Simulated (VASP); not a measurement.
# Bi2Te3 (Tellurobismuthite): molecular dynamics, part 4 of 5

Wanted: temperature, pressure and structure of Bi2Te3 (Tellurobismuthite) along a short trajectory. The start is a cell from a database of measured crystal structures.

VASP 6.6.1, plane waves and PAW; the level of theory is named at each step.

So far. Step 2 (Relax the host): An edge changed by 4 % against the database cell. Without a dispersion term, weakly bound directions of a crystal swell by this much or more. Step 3 (Relax the host again, on a new basis): The start already met the threshold, so nothing moved.

### Step 5. Molecular dynamics, ensemble nve, n steps 1000

Level of this step: molecular dynamics on a force field learned on the fly from PBE, most frames from the fitted field; plane waves and PAW (Bi, Te) (VASP).

INCAR reads:

```
SYSTEM = Bi2Te3
PREC = Normal
ENCUT = 220
EDIFF = 1E-04
NELM = 120
ISMEAR = -1
SIGMA = 0.0603
LREAL = Auto
ALGO = VeryFast
GGA = PE
NBANDS = 108
LWAVE = .FALSE.
LCHARG = .FALSE.
NCORE = 4
LASPH = .TRUE.
IBRION = 0
NSW = 1000
POTIM = 2
TEBEG = 700
TEEND = 700
ISYM = 0
ISIF = 2
NELMIN = 4
MAXMIX = 40
NBLOCK = 1
RANDOM_SEED = 190651 0 0
NWRITE = 1
MDALGO = 1
ANDERSEN_PROB = 0
ML_LMLFF = .TRUE.
ML_MODE = train
```

POSCAR reads:

```
Bi2Te3
   1.00000000000000
     2.2222077307000001    3.8489766945000001   31.8239697702000015
    -2.2222077307000001    1.2829922315000000   10.6079899233999999
     0.0000000000000000   -7.6979533890000003   31.8239697702000015
  Bi              Te
    12    18
Direct
     0.2171874424705600    0.4688531699713089    0.2298146029454582
     0.2710785351871860    0.3752397160870052    0.5196710961350433
     0.3330069248805770    0.3311171959538126    0.8421479376034018
     0.7316248206429731    0.9231157284732131    0.2309481065614773
     0.8004436188229325    0.8121185227084885    0.5448038021582113
     0.8323791457102357    0.7084334176920772    0.8336118885936777
     0.1895341319785964    0.2912406146425606    0.0971000604986819
     0.2215646040404595    0.2679670707616212    0.4323876370049697
     0.2694952834378785    0.1105626653350737    0.7892927218032346
     0.6497162284707513    0.7871757292479732    0.1563414455840953
     0.7631983885499215    0.6592357175665990    0.4323740066272959
     0.6772085268385392    0.7506321223098052    0.7808660959569890
     0.3380864114826971    0.6476632876222066    0.2315275549658909
     0.4254135731850568    0.4344833968440077    0.5510126291837838
     0.4816948534106528    0.0925389580757785    0.9302746667302474
     0.9690215357280725    0.9146971608971923    0.1807147719001604
     0.8885351023772297    0.7533135596455722    0.6310486793473206
     0.8717518027580839    0.9682356865706229    0.8999901538197096
     0.0862296913258223    0.2732054523753037    0.0586959385267227
     0.0083434834358149    0.3776483969263055    0.4100865745986187
     0.1828132896568738   -0.1211667932287079    0.7366516251862305
     0.5324871544227713    0.6780692504783324    0.1211123423108977
     0.6300345249454825    0.5300452176447583    0.4110684862049746
     0.5764886630219811    0.7596833856854682    0.7209733700368850
    -0.0817007804649875    0.1860529192641465    0.0200385150478601
    -0.0101410739143163    0.0667359842020219    0.3280216410567624
     0.0052539190649931   -0.2222121579951143    0.7136271453527149
     0.5259346797979295    0.3608008503709609    0.0146114064858772
     0.3925059757268105    0.6632044629901126    0.3687178420356036
     0.4454404267722082    0.7871954761693252    0.6345984621371550

 -0.16478208E-02 -0.14437865E-02 -0.19302542E-02
  0.10520926E-03 -0.10325819E-02 -0.15077841E-02
 -0.28805863E-02  0.52229448E-03  0.14723864E-03
  0.19942628E-02 -0.15572840E-02  0.90661515E-04
  0.15759889E-04 -0.11167319E-02 -0.22802589E-03
 -0.11029342E-02 -0.15647651E-02  0.48308405E-03
  0.29625409E-02  0.23187573E-02  0.18720041E-03
 -0.34060874E-03 -0.39729129E-03  0.16407314E-03
 -0.19758175E-04  0.49913374E-03 -0.72555268E-03
 -0.21813099E-02 -0.26041051E-02  0.68731511E-03
  0.12275811E-02  0.50110011E-03  0.67328888E-04
  0.13421112E-02  0.63417225E-03  0.62035289E-03
 -0.20469886E-03 -0.25096271E-02  0.71810647E-03
 -0.26484275E-02 -0.12993096E-02 -0.11299382E-03
 -0.12986224E-03 -0.24887517E-02 -0.13305783E-02
 -0.48864384E-02 -0.16769860E-03  0.20077821E-02
 -0.17438609E-02 -0.76954800E-03  0.30949205E-02
 -0.77150089E-03  0.30953549E-02  0.21561517E-02
  0.94222719E-03 -0.16272641E-02 -0.23251164E-03
 -0.64970649E-03 -0.31295211E-02  0.26015092E-02
  0.44963803E-03  0.46388058E-04  0.11990238E-02
  0.98941928E-03  0.45464666E-02  0.13627283E-04
  0.49382923E-03 -0.10645580E-02  0.26122246E-02
  0.32212184E-02  0.13512527E-02 -0.12599963E-02
 -0.15127533E-02  0.17345949E-02  0.20671173E-03
 -0.11208625E-02 -0.15330948E-02 -0.10103506E-02
  0.11455486E-02 -0.38504066E-03 -0.15896146E-04
  0.33340495E-02  0.33123833E-02 -0.40522470E-03
 -0.65905071E-03  0.23408820E-03  0.15949099E-02
  0.31578998E-03  0.24376344E-02  0.50202998E-03

           1
   2.00000000000000
  0.10000000E+01  0.00000000E+00  0.00000000E+00  0.00000000E+00
  0.21656847E+00  0.46971725E+00  0.23002424E+00
  0.27092069E+00  0.37498718E+00  0.51981836E+00
  0.33243126E+00  0.33313408E+00  0.84206056E+00
  0.73187408E+00  0.92157014E+00  0.23121974E+00
  0.80029493E+00  0.81195565E+00  0.54499245E+00
  0.83194289E+00  0.70898981E+00  0.83389304E+00
  0.19050781E+00  0.28954799E+00  0.96702359E-01
  0.22144151E+00  0.26815053E+00  0.43245989E+00
  0.26953288E+00  0.11061804E+00  0.78919107E+00
  0.64890874E+00  0.78833144E+00  0.15680689E+00
  0.76354181E+00  0.65847431E+00  0.43228862E+00
  0.67761238E+00  0.74982807E+00  0.78076925E+00
  0.33773691E+00  0.64749801E+00  0.23197728E+00
  0.42464534E+00  0.43609876E+00  0.55123531E+00
  0.48130052E+00  0.92261505E-01  0.93067786E+00
  0.96796339E+00  0.91803683E+00  0.18078588E+00
  0.88814001E+00  0.75448796E+00  0.63124680E+00
  0.87204807E+00  0.96922631E+00  0.89949919E+00
  0.86222998E-01  0.27235075E+00  0.58972920E-01
  0.78725060E-02  0.37776216E+00  0.41068312E+00
  0.18295816E+00  0.87857340E+00  0.73666871E+00
  0.53330081E+00  0.67799242E+00  0.12032515E+00
  0.63008943E+00  0.52965567E+00  0.41130760E+00
  0.57734938E+00  0.75764499E+00  0.72071293E+00
  0.91819068E+00  0.18730586E+00  0.19742403E-01
  0.98937583E+00  0.67261667E-01  0.32826602E+00
  0.54611511E-02  0.77696407E+00  0.71369350E+00
  0.52710241E+00  0.35896791E+00  0.14029192E-01
  0.39243821E+00  0.66372985E+00  0.36871071E+00
  0.44584392E+00  0.78731475E+00  0.63418677E+00
  0.00000000E+00  0.00000000E+00  0.00000000E+00
  0.00000000E+00  0.00000000E+00  0.00000000E+00
  0.00000000E+00  0.00000000E+00  0.00000000E+00
  0.00000000E+00  0.00000000E+00  0.00000000E+00
  0.00000000E+00  0.00000000E+00  0.00000000E+00
  0.00000000E+00  0.00000000E+00  0.00000000E+00
  0.00000000E+00  0.00000000E+00  0.00000000E+00
  0.00000000E+00  0.00000000E+00  0.00000000E+00
  0.00000000E+00  0.00000000E+00  0.00000000E+00
  0.00000000E+00  0.00000000E+00  0.00000000E+00
  0.00000000E+00  0.00000000E+00  0.00000000E+00
  0.00000000E+00  0.00000000E+00  0.00000000E+00
  0.00000000E+00  0.00000000E+00  0.00000000E+00
  0.00000000E+00  0.00000000E+00  0.00000000E+00
  0.00000000E+00  0.00000000E+00  0.00000000E+00
  0.00000000E+00  0.00000000E+00  0.00000000E+00
  0.00000000E+00  0.00000000E+00  0.00000000E+00
  0.00000000E+00  0.00000000E+00  0.00000000E+00
  0.00000000E+00  0.00000000E+00  0.00000000E+00
  0.00000000E+00  0.00000000E+00  0.00000000E+00
  0.00000000E+00  0.00000000E+00  0.00000000E+00
  0.00000000E+00  0.00000000E+00  0.00000000E+00
  0.00000000E+00  0.00000000E+00  0.00000000E+00
  0.00000000E+00  0.00000000E+00  0.00000000E+00
  0.00000000E+00  0.00000000E+00  0.00000000E+00
  0.00000000E+00  0.00000000E+00  0.00000000E+00
  0.00000000E+00  0.00000000E+00  0.00000000E+00
  0.00000000E+00  0.00000000E+00  0.00000000E+00
  0.00000000E+00  0.00000000E+00  0.00000000E+00
  0.00000000E+00  0.00000000E+00  0.00000000E+00
  0.00000000E+00  0.00000000E+00  0.00000000E+00
  0.00000000E+00  0.00000000E+00  0.00000000E+00
  0.00000000E+00  0.00000000E+00  0.00000000E+00
  0.00000000E+00  0.00000000E+00  0.00000000E+00
  0.00000000E+00  0.00000000E+00  0.00000000E+00
  0.00000000E+00  0.00000000E+00  0.00000000E+00
  0.00000000E+00  0.00000000E+00  0.00000000E+00
  0.00000000E+00  0.00000000E+00  0.00000000E+00
  0.00000000E+00  0.00000000E+00  0.00000000E+00
  0.00000000E+00  0.00000000E+00  0.00000000E+00
  0.00000000E+00  0.00000000E+00  0.00000000E+00
  0.00000000E+00  0.00000000E+00  0.00000000E+00
  0.00000000E+00  0.00000000E+00  0.00000000E+00
  0.00000000E+00  0.00000000E+00  0.00000000E+00
  0.00000000E+00  0.00000000E+00  0.00000000E+00
  0.00000000E+00  0.00000000E+00  0.00000000E+00
  0.00000000E+00  0.00000000E+00  0.00000000E+00
  0.00000000E+00  0.00000000E+00  0.00000000E+00
  0.00000000E+00  0.00000000E+00  0.00000000E+00
  0.00000000E+00  0.00000000E+00  0.00000000E+00
  0.00000000E+00  0.00000000E+00  0.00000000E+00
  0.00000000E+00  0.00000000E+00  0.00000000E+00
  0.00000000E+00  0.00000000E+00  0.00000000E+00
  0.00000000E+00  0.00000000E+00  0.00000000E+00
  0.00000000E+00  0.00000000E+00  0.00000000E+00
  0.00000000E+00  0.00000000E+00  0.00000000E+00
  0.00000000E+00  0.00000000E+00  0.00000000E+00
  0.00000000E+00  0.00000000E+00  0.00000000E+00
  0.00000000E+00  0.00000000E+00  0.00000000E+00
  0.00000000E+00  0.00000000E+00  0.00000000E+00
```

KPOINTS reads:

```
Automatic mesh
0
Gamma
1 1 1
0 0 0
```

PAW data sets: Bi and Te (PBE family, release 64).

Run with:

```sh
$ mpirun -np 4 vasp_gam
```

Output:

```text
[banner, memory and clock lines left out]
running    4 mpi-ranks, on    1 nodes
 distrk:  each k-point on    4 cores,    1 groups
 distr:  one band on    4 cores,    1 groups

 POSCAR found type information on POSCAR BiTe
 POSCAR found :  2 types and      30 ions
 LDA part: xc-table for (Slater+PW92), standard interpolation
|                                                                             |
|           W    W    AA    RRRRR   N    N  II  N    N   GGGG   !!!           |
|           W    W   A  A   R    R  NN   N  II  NN   N  G    G  !!!           |
|           W    W  A    A  R    R  N N  N  II  N N  N  G       !!!           |
|           W WW W  AAAAAA  RRRRR   N  N N  II  N  N N  G  GGG   !            |
|           WW  WW  A    A  R   R   N   NN  II  N   NN  G    G                |
|           W    W  A    A  R    R  N    N  II  N    N   GGGG   !!!           |
|                                                                             |
|     The initial velocities result in a center-of-mass drift but there       |
|     must be no drift. The drift will be removed!                            |
|                                                                             |

 Machine learning feature enabled
 Passing communicator to machine learning
 Initializing machine learning...
 - Setting up shared memory
 - Starting setup for ML_MODE = train
 - ML_AB file present, continuing training
 - Set file names and create output files
 - Scanning ML_AB file
 - Update sizes for training data storage
 - Determine present atom types (scanning ML_AB file)
 - Setting up force field parameters
 - Estimating memory consumption
 - Allocating main work arrays
 - Preparing memory for new training data
 - Reading training data from ML_AB file
 - Preparing spherical harmonics calculator
 - Preparing descriptor calculator
 - Broadcasting local reference configurations
 - Setting up kernel matrix
 - Setting up design matrix
 - Computing statistics of training data
 - Sparsification of local reference configurations
 - Broadcasting updated local reference configurations
 - Computing statistics of training data
 - Generating force field from existing training data
 - Broadcasting force field weights
 - Broadcasting covariance matrices
 - Broadcasting Gram matrices
 - Computing histograms
 Completed machine learning initialization
 POSCAR, INCAR and KPOINTS ok, starting setup
 FFT: planning ... GRIDC
 FFT: planning ... GRID_SOFT
 FFT: planning ... GRID
 WAVECAR not read
 WARNING: random wavefunctions but no delay for mixing, default for NELMDL
 entering main loop
       N       E                     dE             d eps       ncg     rms          rms(c)
RMM:   1     0.136580073420E+04    0.13658E+04   -0.30118E+04   108   0.557E+02
RMM:   2     0.442968093615E+03   -0.92283E+03   -0.93975E+03   108   0.149E+02
RMM:   3     0.108526214629E+03   -0.33444E+03   -0.39671E+03   108   0.881E+01
RMM:   4    -0.647706620004E+01   -0.11500E+03   -0.13606E+03   108   0.667E+01
RMM:   5    -0.609877938075E+02   -0.54511E+02   -0.47912E+02   108   0.360E+01
RMM:   6    -0.861277135922E+02   -0.25140E+02   -0.18664E+02   108   0.253E+01
RMM:   7    -0.961727828742E+02   -0.10045E+02   -0.85706E+01   108   0.151E+01
RMM:   8    -0.101144126842E+03   -0.49713E+01   -0.41531E+01   108   0.110E+01
RMM:   9    -0.105280528514E+03   -0.41364E+01   -0.39795E+01   277   0.704E+00
RMM:  10    -0.105828174460E+03   -0.54765E+00   -0.57387E+00   289   0.219E+00
RMM:  11    -0.105870258700E+03   -0.42084E-01   -0.35710E-01   279   0.571E-01
RMM:  12    -0.105876337001E+03   -0.60783E-02   -0.60479E-02   270   0.199E-01    0.220E+01
RMM:  13    -0.103231226154E+03    0.26451E+01   -0.72047E+00   356   0.330E+00    0.135E+01
RMM:  14    -0.103156999092E+03    0.74227E-01   -0.81039E-01   260   0.127E+00    0.530E+00
RMM:  15    -0.103155993962E+03    0.10051E-02   -0.14014E-01   220   0.765E-01    0.468E-01
RMM:  16    -0.103157123334E+03   -0.11294E-02   -0.35732E-02   245   0.348E-01    0.355E-01
RMM:  17    -0.103157730596E+03   -0.60726E-03   -0.73697E-03   257   0.165E-01    0.222E-01
RMM:  18    -0.103157935833E+03   -0.20524E-03   -0.14575E-03   205   0.775E-02    0.451E-02
RMM:  19    -0.103157974501E+03   -0.38669E-04   -0.51699E-04   178   0.380E-02
      1 T=   509. E= -.10125108E+03 F= -.10315797E+03 E0= -.10306184E+03  EK= 0.19069E+01 SP= 0.00E+00 SK= 0.00E+00
 bond charge predicted
       N       E                     dE             d eps       ncg     rms          rms(c)
RMM:   1    -0.103151960333E+03    0.59755E-02   -0.41194E-01   216   0.113E+00    0.432E-01
RMM:   2    -0.103154215805E+03   -0.22555E-02   -0.28954E-02   216   0.319E-01    0.993E-02
RMM:   3    -0.103154745982E+03   -0.53018E-03   -0.57084E-03   232   0.140E-01    0.154E-01
RMM:   4    -0.103154830590E+03   -0.84608E-04   -0.13744E-03   228   0.641E-02    0.175E-01
RMM:   5    -0.103154822135E+03    0.84546E-05   -0.11030E-04   131   0.227E-02
      2 T=   508. E= -.10125117E+03 F= -.10315482E+03 E0= -.10305887E+03  EK= 0.19037E+01 SP= 0.00E+00 SK= 0.00E+00
[... from here on, the cycles between the ionic steps are left out ...]
     17 T=   539. E= -.10132492E+03 F= -.10334577E+03 E0= -.10334577E+03  EK= 0.20209E+01 SP= 0.00E+00 SK= 0.00E+00
     33 T=   625. E= -.10136304E+03 F= -.10370413E+03 E0= -.10370413E+03  EK= 0.23411E+01 SP= 0.00E+00 SK= 0.00E+00
     49 T=   629. E= -.10137382E+03 F= -.10373324E+03 E0= -.10373324E+03  EK= 0.23594E+01 SP= 0.00E+00 SK= 0.00E+00
     65 T=   625. E= -.10138254E+03 F= -.10372375E+03 E0= -.10372375E+03  EK= 0.23412E+01 SP= 0.00E+00 SK= 0.00E+00
     81 T=   685. E= -.10100632E+03 F= -.10357358E+03 E0= -.10357358E+03  EK= 0.25673E+01 SP= 0.00E+00 SK= 0.00E+00
     97 T=   706. E= -.10077680E+03 F= -.10342380E+03 E0= -.10336595E+03  EK= 0.26470E+01 SP= 0.00E+00 SK= 0.00E+00
    113 T=   733. E= -.10102831E+03 F= -.10377600E+03 E0= -.10377600E+03  EK= 0.27477E+01 SP= 0.00E+00 SK= 0.00E+00
    129 T=   713. E= -.10057903E+03 F= -.10325076E+03 E0= -.10325076E+03  EK= 0.26717E+01 SP= 0.00E+00 SK= 0.00E+00
    145 T=   738. E= -.10058476E+03 F= -.10335163E+03 E0= -.10335163E+03  EK= 0.27669E+01 SP= 0.00E+00 SK= 0.00E+00
    161 T=   748. E= -.10057571E+03 F= -.10337877E+03 E0= -.10337877E+03  EK= 0.28031E+01 SP= 0.00E+00 SK= 0.00E+00
    177 T=   668. E= -.10056740E+03 F= -.10307264E+03 E0= -.10307264E+03  EK= 0.25052E+01 SP= 0.00E+00 SK= 0.00E+00
    193 T=   598. E= -.10061098E+03 F= -.10285349E+03 E0= -.10285349E+03  EK= 0.22425E+01 SP= 0.00E+00 SK= 0.00E+00
    209 T=   672. E= -.10063875E+03 F= -.10315597E+03 E0= -.10315597E+03  EK= 0.25172E+01 SP= 0.00E+00 SK= 0.00E+00
    225 T=   851. E= -.10065985E+03 F= -.10384894E+03 E0= -.10384894E+03  EK= 0.31891E+01 SP= 0.00E+00 SK= 0.00E+00
    241 T=   884. E= -.10021934E+03 F= -.10353354E+03 E0= -.10353354E+03  EK= 0.33142E+01 SP= 0.00E+00 SK= 0.00E+00
    257 T=   946. E= -.10023190E+03 F= -.10377813E+03 E0= -.10377813E+03  EK= 0.35462E+01 SP= 0.00E+00 SK= 0.00E+00
    273 T=  1027. E= -.10001228E+03 F= -.10386086E+03 E0= -.10386086E+03  EK= 0.38486E+01 SP= 0.00E+00 SK= 0.00E+00
    289 T=   989. E= -.10001342E+03 F= -.10372149E+03 E0= -.10372149E+03  EK= 0.37081E+01 SP= 0.00E+00 SK= 0.00E+00
    305 T=   845. E= -.10002618E+03 F= -.10319337E+03 E0= -.10319337E+03  EK= 0.31672E+01 SP= 0.00E+00 SK= 0.00E+00
    321 T=   832. E= -.99158110E+02 F= -.10227752E+03 E0= -.10224070E+03  EK= 0.31194E+01 SP= 0.00E+00 SK= 0.00E+00
    337 T=   914. E= -.99787994E+02 F= -.10321432E+03 E0= -.10321432E+03  EK= 0.34263E+01 SP= 0.00E+00 SK= 0.00E+00
    353 T=   946. E= -.99818591E+02 F= -.10336634E+03 E0= -.10336634E+03  EK= 0.35477E+01 SP= 0.00E+00 SK= 0.00E+00
    369 T=   869. E= -.99347211E+02 F= -.10260500E+03 E0= -.10260500E+03  EK= 0.32578E+01 SP= 0.00E+00 SK= 0.00E+00
    385 T=   773. E= -.99363440E+02 F= -.10226147E+03 E0= -.10226147E+03  EK= 0.28980E+01 SP= 0.00E+00 SK= 0.00E+00
    401 T=   786. E= -.99364225E+02 F= -.10231206E+03 E0= -.10231206E+03  EK= 0.29478E+01 SP= 0.00E+00 SK= 0.00E+00
    417 T=   840. E= -.98888139E+02 F= -.10203813E+03 E0= -.10203813E+03  EK= 0.31500E+01 SP= 0.00E+00 SK= 0.00E+00
    433 T=   839. E= -.98907918E+02 F= -.10205462E+03 E0= -.10205462E+03  EK= 0.31467E+01 SP= 0.00E+00 SK= 0.00E+00
    449 T=   868. E= -.98264890E+02 F= -.10151844E+03 E0= -.10151844E+03  EK= 0.32536E+01 SP= 0.00E+00 SK= 0.00E+00
    465 T=   996. E= -.98286788E+02 F= -.10202102E+03 E0= -.10202102E+03  EK= 0.37342E+01 SP= 0.00E+00 SK= 0.00E+00
    481 T=  1138. E= -.98100288E+02 F= -.10236678E+03 E0= -.10236678E+03  EK= 0.42665E+01 SP= 0.00E+00 SK= 0.00E+00
    497 T=  1219. E= -.98127242E+02 F= -.10269528E+03 E0= -.10269528E+03  EK= 0.45680E+01 SP= 0.00E+00 SK= 0.00E+00
    513 T=  1101. E= -.97880407E+02 F= -.10200684E+03 E0= -.10200684E+03  EK= 0.41264E+01 SP= 0.00E+00 SK= 0.00E+00
    529 T=   913. E= -.97880735E+02 F= -.10130205E+03 E0= -.10130205E+03  EK= 0.34213E+01 SP= 0.00E+00 SK= 0.00E+00
    545 T=   963. E= -.97880175E+02 F= -.10149078E+03 E0= -.10149078E+03  EK= 0.36106E+01 SP= 0.00E+00 SK= 0.00E+00
    561 T=  1082. E= -.97661375E+02 F= -.10171546E+03 E0= -.10171546E+03  EK= 0.40541E+01 SP= 0.00E+00 SK= 0.00E+00
    577 T=  1011. E= -.97679569E+02 F= -.10147101E+03 E0= -.10147101E+03  EK= 0.37914E+01 SP= 0.00E+00 SK= 0.00E+00
    593 T=   933. E= -.97726876E+02 F= -.10122399E+03 E0= -.10122399E+03  EK= 0.34971E+01 SP= 0.00E+00 SK= 0.00E+00
    609 T=   930. E= -.97171053E+02 F= -.10065551E+03 E0= -.10065551E+03  EK= 0.34845E+01 SP= 0.00E+00 SK= 0.00E+00
    625 T=   976. E= -.97196473E+02 F= -.10085681E+03 E0= -.10085681E+03  EK= 0.36603E+01 SP= 0.00E+00 SK= 0.00E+00
    641 T=  1038. E= -.96682345E+02 F= -.10057453E+03 E0= -.10057453E+03  EK= 0.38922E+01 SP= 0.00E+00 SK= 0.00E+00
    657 T=  1104. E= -.96695549E+02 F= -.10083361E+03 E0= -.10083361E+03  EK= 0.41381E+01 SP= 0.00E+00 SK= 0.00E+00
    673 T=  1160. E= -.96295481E+02 F= -.10064456E+03 E0= -.10064456E+03  EK= 0.43491E+01 SP= 0.00E+00 SK= 0.00E+00
    689 T=  1256. E= -.96293452E+02 F= -.10100305E+03 E0= -.10100305E+03  EK= 0.47096E+01 SP= 0.00E+00 SK= 0.00E+00
    705 T=  1259. E= -.96329390E+02 F= -.10104855E+03 E0= -.10104855E+03  EK= 0.47192E+01 SP= 0.00E+00 SK= 0.00E+00
    721 T=  1119. E= -.95745184E+02 F= -.99938061E+02 E0= -.99938061E+02  EK= 0.41929E+01 SP= 0.00E+00 SK= 0.00E+00
    737 T=  1155. E= -.95218640E+02 F= -.99549062E+02 E0= -.99418342E+02  EK= 0.43304E+01 SP= 0.00E+00 SK= 0.00E+00
    753 T=  1233. E= -.95738248E+02 F= -.10036115E+03 E0= -.10036115E+03  EK= 0.46229E+01 SP= 0.00E+00 SK= 0.00E+00
    769 T=  1289. E= -.95415062E+02 F= -.10024742E+03 E0= -.10024742E+03  EK= 0.48324E+01 SP= 0.00E+00 SK= 0.00E+00
    785 T=  1261. E= -.95425741E+02 F= -.10015260E+03 E0= -.10015260E+03  EK= 0.47269E+01 SP= 0.00E+00 SK= 0.00E+00
    802 T=  1206. E= -.95492655E+02 F= -.10001219E+03 E0= -.10001219E+03  EK= 0.45195E+01 SP= 0.00E+00 SK= 0.00E+00
    818 T=  1305. E= -.94336200E+02 F= -.99229092E+02 E0= -.99229092E+02  EK= 0.48929E+01 SP= 0.00E+00 SK= 0.00E+00
    834 T=  1260. E= -.94332845E+02 F= -.99056283E+02 E0= -.99056283E+02  EK= 0.47234E+01 SP= 0.00E+00 SK= 0.00E+00
    850 T=  1261. E= -.94295573E+02 F= -.99022195E+02 E0= -.99022195E+02  EK= 0.47266E+01 SP= 0.00E+00 SK= 0.00E+00
    866 T=  1312. E= -.94409452E+02 F= -.99329209E+02 E0= -.99329209E+02  EK= 0.49198E+01 SP= 0.00E+00 SK= 0.00E+00
    882 T=  1359. E= -.94275806E+02 F= -.99369918E+02 E0= -.99369918E+02  EK= 0.50941E+01 SP= 0.00E+00 SK= 0.00E+00
    898 T=  1137. E= -.94290577E+02 F= -.98551910E+02 E0= -.98551910E+02  EK= 0.42613E+01 SP= 0.00E+00 SK= 0.00E+00
    914 T=  1238. E= -.94297297E+02 F= -.98937164E+02 E0= -.98937164E+02  EK= 0.46399E+01 SP= 0.00E+00 SK= 0.00E+00
    930 T=  1469. E= -.94406753E+02 F= -.99913269E+02 E0= -.99913269E+02  EK= 0.55065E+01 SP= 0.00E+00 SK= 0.00E+00
    946 T=  1451. E= -.93539294E+02 F= -.98977640E+02 E0= -.98977640E+02  EK= 0.54383E+01 SP= 0.00E+00 SK= 0.00E+00
    962 T=  1313. E= -.93552299E+02 F= -.98475535E+02 E0= -.98475535E+02  EK= 0.49232E+01 SP= 0.00E+00 SK= 0.00E+00
    978 T=  1300. E= -.93583005E+02 F= -.98457521E+02 E0= -.98457521E+02  EK= 0.48745E+01 SP= 0.00E+00 SK= 0.00E+00
    994 T=  1475. E= -.93575262E+02 F= -.99105705E+02 E0= -.99105705E+02  EK= 0.55304E+01 SP= 0.00E+00 SK= 0.00E+00
    999 T=  1489. E= -.93581610E+02 F= -.99163307E+02 E0= -.99163307E+02  EK= 0.55817E+01 SP= 0.00E+00 SK= 0.00E+00
   1000 T=  1487. E= -.93581601E+02 F= -.99157223E+02 E0= -.99157223E+02  EK= 0.55756E+01 SP= 0.00E+00 SK= 0.00E+00
```

Wall time 76 min (4 MPI ranks of AMD EPYC 7R43, shared host); peak memory 5.9 GiB.

(Part 4 of 5 ends here.)

[Lines on the potential files, build, host, timing and source positions are cut from VASP's logs without a mark.]

[Logs are printed without paths, hosts, clocks, repeated set-up lines and the standing remarks that a program may print on its own settings, such as how far it seeks lower states.]

[Hosts, paths, dates, database ids (printed as entryN), source tags and the programs' standing remarks are cut or masked in the printed files.]

[Runs that stopped without an error message from VASP are left out.]
